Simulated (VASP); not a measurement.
# CdTe (I-4m2) in VASP: single point with LDA

Aim: the single point of CdTe with LDA.

All numbers are computed with VASP 6.6.1; they aren't measurements. Logs are shortened: lines on timing, memory, paths and dates and some standing lists are left out, and cuts for length are marked.

## (1) The cell of the first run

The structure is tetragonal, space group I-4m2 (No. 119). Conventional cell: a = 4.533 Å, b = 4.533 Å, c = 6.442 Å, α = 90.00°, β = 90.00°, γ = 90.00°. Within 3.7 Å of Cd (site symmetry -4m2) lie 4 Te at 2.78 Å. Te (site symmetry -4m2) has 4 Cd at 2.78 Å within 3.7 Å.

## (2) Single point, LDA (strain zz of +0.005)

Contents of INCAR:

```
PREC = Accurate
ENCUT = 520
EDIFF = 1E-7
ISMEAR = 0
SIGMA = 0.01
LREAL = F
LASPH = T
NELM = 80
ALGO = Normal
ISIF = 2
LWAVE = F
LCHARG = F
NBANDS = 16
```

Contents of KPOINTS:

```
Automatic mesh
0
Gamma
  6 6 6
```

Contents of POSCAR:

```
CdTe
1.0
    0.0000000000      3.2050000000      3.2210250000
    3.2050000000      0.0000000000      3.2210250000
    3.2050000000      3.2050000000      0.0000000000
Cd Te
1 1
Direct
    0.0000000000      0.0000000000      0.0000000000
    0.7500000000      0.7500000000      0.7500000000
```

Potentials or basis: VASP PAW LDA potentials, release 64 (Cd, Te).

Launch:

```
$ cat potpaw_LDA.64/Cd/POTCAR potpaw_LDA.64/Te/POTCAR > POTCAR
$ mpirun -np 1 vasp_std > vasp.out
```

OUTCAR:

```text
PREC = Accurate
   ENCUT = 520
   EDIFF = 1E-7
   ISMEAR = 0
   LREAL = F
   LASPH = T
   NELM = 80
   ISIF = 2

 ion  position               nearest neighbor table
   1  0.000  0.000  0.000-   2 2.78   2 2.78   2 2.78   2 2.78
   2  0.750  0.750  0.750-   1 2.78   1 2.78   1 2.78   1 2.78

  LATTYP: Found a body centered tetragonal cell.
 ALAT       =     4.5325544674
 C/A-ratio  =     1.4212846302

  Lattice vectors:

 A1 = (  -3.2050000000,   0.0000000000,   3.2210250000)
 A2 = (   3.2050000000,   0.0000000000,   3.2210250000)
 A3 = (   0.0000000000,   3.2050000000,  -3.2210250000)

Analysis of symmetry for initial positions (statically):
=====================================================================
 Subroutine PRICEL returns:
 Original cell was already a primitive cell.

 Routine SETGRP: Setting up the symmetry group for a
 body centered tetragonal supercell.

 Subroutine GETGRP returns: Found  8 space group operations
 (whereof  8 operations were pure point group operations)
 out of a pool of 16 trial point group operations.

The static configuration has the point symmetry D_2d.

Analysis of symmetry for dynamics (positions and initial velocities):
=====================================================================
 Subroutine PRICEL returns:
 Original cell was already a primitive cell.

 Routine SETGRP: Setting up the symmetry group for a
 body centered tetragonal supercell.

 Subroutine GETGRP returns: Found  8 space group operations
 (whereof  8 operations were pure point group operations)
 out of a pool of 16 trial point group operations.

The dynamic configuration has the point symmetry D_2d.

 Subroutine INISYM returns: Found  8 space group operations
 (whereof  8 operations are pure point group operations),
 and found     1 'primitive' translations

----------------------------------------------------------------------------------------

                                     Primitive cell

  volume of cell :      66.1729

  direct lattice vectors                    reciprocal lattice vectors
     0.000000000  3.205000000  3.221025000    -0.156006240  0.156006240  0.155230090
     3.205000000  0.000000000  3.221025000     0.156006240 -0.156006240  0.155230090
     3.205000000  3.205000000  0.000000000     0.156006240  0.156006240 -0.155230090

  length of vectors
     4.543899982  4.543899982  4.532554467     0.269763368  0.269763368  0.269763368

  position of ions in fractional coordinates (direct lattice)
     0.000000000  0.000000000  0.000000000
     0.750000000  0.750000000  0.750000000

  ion indices of the primitive-cell ions
   primitive index   ion index
                 1           1
                 2           2

----------------------------------------------------------------------------------------

 KPOINTS: Automatic mesh

Automatic generation of k-mesh.
 Grid dimensions read from file:
 generate k-points for:    6    6    6

 Generating k-lattice:

  Cartesian coordinates                     Fractional coordinates (reciprocal lattice)
    -0.026001040  0.026001040  0.025871682     0.166666667  0.000000000  0.000000000
     0.026001040 -0.026001040  0.025871682     0.000000000  0.166666667  0.000000000
     0.026001040  0.026001040 -0.025871682    -0.000000000 -0.000000000  0.166666667

  Length of vectors
     0.044960561  0.044960561  0.044960561

  Shift w.r.t. Gamma in fractional coordinates (k-lattice)
     0.000000000  0.000000000  0.000000000

 Subroutine IBZKPT returns following result:
 ===========================================

 Found     30 irreducible k-points:

 Following reciprocal coordinates:
            Coordinates               Weight
  0.000000  0.000000  0.000000      1.000000
  0.166667  0.000000  0.000000      8.000000
  0.333333  0.000000  0.000000      8.000000
  0.500000  0.000000  0.000000      4.000000
  0.166667  0.166667  0.000000      2.000000
  0.333333  0.166667  0.000000      8.000000
[... 16 lines left out ...]
  0.333333  0.000000  0.333333      4.000000
  0.500000  0.000000  0.333333     16.000000
 [... further k-points ...]
   k-points           NKPTS =     30   k-points in BZ     NKDIM =     30   number of bands    NBANDS=     16
   number of dos      NEDOS =    301   number of ions     NIONS =      2
   total plane-waves  NPLWV =  46656
   dimension x,y,z NGX =    36 NGY =   36 NGZ =   36
   dimension x,y,z NGXF=    72 NGYF=   72 NGZF=   72
   ions per type =               1   1
   NGX,Y,Z   is equivalent  to a cutoff of  13.17, 13.17, 13.20 a.u.
   NGXF,Y,Z  is equivalent  to a cutoff of  26.34, 26.34, 26.41 a.u.
 SYSTEM =  unknown system
   PREC   = accura    normal or accurate (medium, high low for compatibility)
   ISTART =      0    job   : 0-new  1-cont  2-samecut
   ICHARG =      2    charge: 1-file 2-atom 10-const
   ISPIN  =      1    spin polarized calculation?
   LNONCOLLINEAR =      F non collinear calculations
   LSORBIT =      F    spin-orbit coupling
   LASPH  =      T    aspherical Exc in radial PAW
   ENCUT  =  520.0 eV  38.22 Ry    6.18 a.u.   8.45  8.45  8.43*2*pi/ulx,y,z
   NELM   =     80;   NELMIN=  2; NELMDL= -5     # of ELM steps
   EDIFF  = 0.1E-06   stopping-criterion for ELM
   LREAL  =      F    real-space projection
   EDIFFG = 0.1E-05   stopping-criterion for IOM
   NSW    =      0    number of steps for IOM
   IBRION =     -1    ionic relax: 0-MD 1-quasi-New 2-CG
   NFREE  =      0    steps in history (QN), initial steepest desc. (CG)
   ISIF   =      2    stress and relaxation
   ISYM   =      2    0-nonsym 1-usesym 2-fastsym
   POTIM  = 0.5000    time-step for ionic-motion
   TEBEG  =    0.0;   TEEND  =   0.0 temperature during run
   PSTRESS=    0.0 pullay stress
   NELECT =      18.0000    total number of electrons
   NUPDOWN=      -1.0000    fix difference up-down
   EMIN   =  10.00;   EMAX   =-10.00  energy-range for DOS
   EFERMI =   0.00;   METHOD = LEGACY
   ISMEAR =     0;   SIGMA  =   0.01  broadening in eV -4-tet -1-fermi 0-gaus
   EFERMI_NEDOS =   21; number of points for ismear=-14 and -15
   IALGO  =     38    algorithm
   IMIX   =      4    mixing-type and parameters
     AMIX     =   0.40;   BMIX     =  1.00
     AMIX_MAG =   1.60;   BMIX_MAG =  1.00
  volume/ion in A,a.u.               =      33.09       223.28
  Fermi-wavevector in a.u.,A,eV,Ry     =   1.060732  2.004493 15.308623  1.125152
  Thomas-Fermi vector in A             =   2.196123
   LORBIT       =      0    0 simple, 1 ext, 2 COOP (PROOUT), +10 PAW based schemes
   GGA     = CA    functional components
   LHFCALC =     F    Hartree Fock is set to
   AEXX    =    0.0000 exact exchange contribution
   IVDW    =     0    specifies the selected vdW correction
   LEPSILON=     F    determine dielectric tensor
   LRPA    =     F    only Hartree local field effects (RPA)
 non-spin polarized calculation
 Gauss-broadening in eV      SIGMA  =   0.01
  energy-cutoff  :      520.00
  volume of cell :       66.17
 maximum number of plane-waves:      1807
 NGX is ok and might be reduce to    36
   NGX = 17   NGY = 17   NGZ = 17

 number of electron      17.9999995 magnetization

 Free energy of the ion-electron system (eV)
  ---------------------------------------------------
  ext. energy  EPLUGINS =         0.00000000
  ---------------------------------------------------
  free energy    TOTEN  =        -6.04451968 eV

  energy without entropy =       -6.04451968  energy(sigma->0) =       -6.04451968

 E-fermi :   2.4720     XC(G=0):  -9.0672

 val. band max:        2.4278912239   @ k =   0.0000   0.0000   0.0000
 cond. band min:       3.0573656797   @ k =   0.0000   0.0000   0.0000
 fundamental gap:      0.6294744558
 Fermi energy:         2.4719587966

 k-point     1 :       0.0000    0.0000    0.0000
  band No.  band energies     occupation
      1      -8.9825      2.00000
      2      -5.9761      2.00000
      3      -5.9750      2.00000
      4      -5.9750      2.00000
      5      -5.6908      2.00000
      6      -5.6896      2.00000
[... 8 lines left out ...]
     15      11.7686      0.00000
     16      11.8401      0.00000

 k-point     2 :       0.1667    0.0000    0.0000
  band No.  band energies     occupation
      1      -8.8745      2.00000
      2      -5.9553      2.00000
      3      -5.9545      2.00000
      4      -5.8913      2.00000
      5      -5.6922      2.00000
      6      -5.6913      2.00000
[... 8 lines left out ...]
     15      10.8217      0.00000
     16      10.8576      0.00000

 k-point     3 :       0.3333    0.0000    0.0000
  band No.  band energies     occupation
      1      -8.6575      2.00000
      2      -5.9205      2.00000
      3      -5.9193      2.00000
      4      -5.6877      2.00000
      5      -5.6876      2.00000
      6      -5.5975      2.00000
[... 8 lines left out ...]
     15      11.2549      0.00000
     16      11.2597      0.00000

 k-point     4 :       0.5000    0.0000    0.0000
  band No.  band energies     occupation
      1      -8.5508      2.00000
      2      -5.9071      2.00000
      3      -5.9056      2.00000
      4      -5.6812      2.00000
      5      -5.6804      2.00000
      6      -5.3216      2.00000
[... 8 lines left out ...]
     15      12.6867      0.00000
     16      12.7183      0.00000
[... 324 lines left out ...]
 k-point    22 :      -0.3333    0.5000    0.1667
  band No.  band energies     occupation
      1      -8.4216      2.00000
      2      -5.8343      2.00000
      3      -5.8300      2.00000
      4      -5.7435      2.00000
      5      -5.6774      2.00000
      6      -5.1080      2.00000
[... 8 lines left out ...]
     15      13.4993      0.00000
     16      13.7435      0.00000

 k-point    23 :       0.3333    0.0000    0.3333
  band No.  band energies     occupation
      1      -8.5539      2.00000
      2      -5.8461      2.00000
      3      -5.8432      2.00000
      4      -5.7975      2.00000
      5      -5.6655      2.00000
      6      -5.4989      2.00000
[... 8 lines left out ...]
     15      12.6853      0.00000
     16      14.3589      0.00000

 k-point    24 :       0.5000    0.0000    0.3333
  band No.  band energies     occupation
      1      -8.4523      2.00000
      2      -5.8454      2.00000
      3      -5.8211      2.00000
      4      -5.7658      2.00000
      5      -5.6667      2.00000
      6      -5.2257      2.00000
[... 8 lines left out ...]
     15      13.0988      0.00000
     16      13.9175      0.00000

 [... further k-points ...]

------------------------ aborting loop because EDIFF is reached ----------------------------------------

  FORCE on cell =-STRESS in cart. coord.  units (eV):
  Direction    XX          YY          ZZ          XY          YZ          ZX
  --------------------------------------------------------------------------------------
  -------------------------------------------------------------------------------------
  Total        0.0225603      0.0225603     -0.0156375      0.0000000      0.0000000     -0.0000000
  in kB        0.5462294      0.5462294     -0.3786157      0.0000000      0.0000000     -0.0000000
  external PRESSURE =       0.2379477 kB  Pullay stress =       0.0000000 kB

 VOLUME and BASIS-vectors are now :
 -----------------------------------------------------------------------------
  energy-cutoff  :      520.00
  volume of cell :       66.17
      direct lattice vectors                 reciprocal lattice vectors
     0.000000000  3.205000000  3.221025000    -0.156006240  0.156006240  0.155230090
     3.205000000  0.000000000  3.221025000     0.156006240 -0.156006240  0.155230090
     3.205000000  3.205000000  0.000000000     0.156006240  0.156006240 -0.155230090

 POSITION                                       TOTAL-FORCE (eV/Angst)
 -----------------------------------------------------------------------------------
      0.00000      0.00000      0.00000         0.000000     -0.000000      0.000000
      4.80750      4.80750      4.83154        -0.000000      0.000000     -0.000000
 -----------------------------------------------------------------------------------
    total drift:                               -0.000000     -0.000000     -0.000000

  FREE ENERGIE OF THE ION-ELECTRON SYSTEM (eV)
  ---------------------------------------------------
  free  energy   TOTEN  =        -6.0445196826 eV

  energy  without entropy=       -6.0445196826  energy(sigma->0) =       -6.04451968
```

It took 48 s on 1 thread of AMD EPYC 7R43 (Zen 3), shared host; peak memory 0.15 GiB.

Results:

```yaml
Free_energy: -6.0445 eV
Pressure: 0.0 GPa
Band_gap_on_the_k_mesh: 0.63 eV
```

Caveat: the cell differs from its parent crystal (strain zz of +0.005); spin-orbit coupling is left out, which moves the levels of the heavy elements.
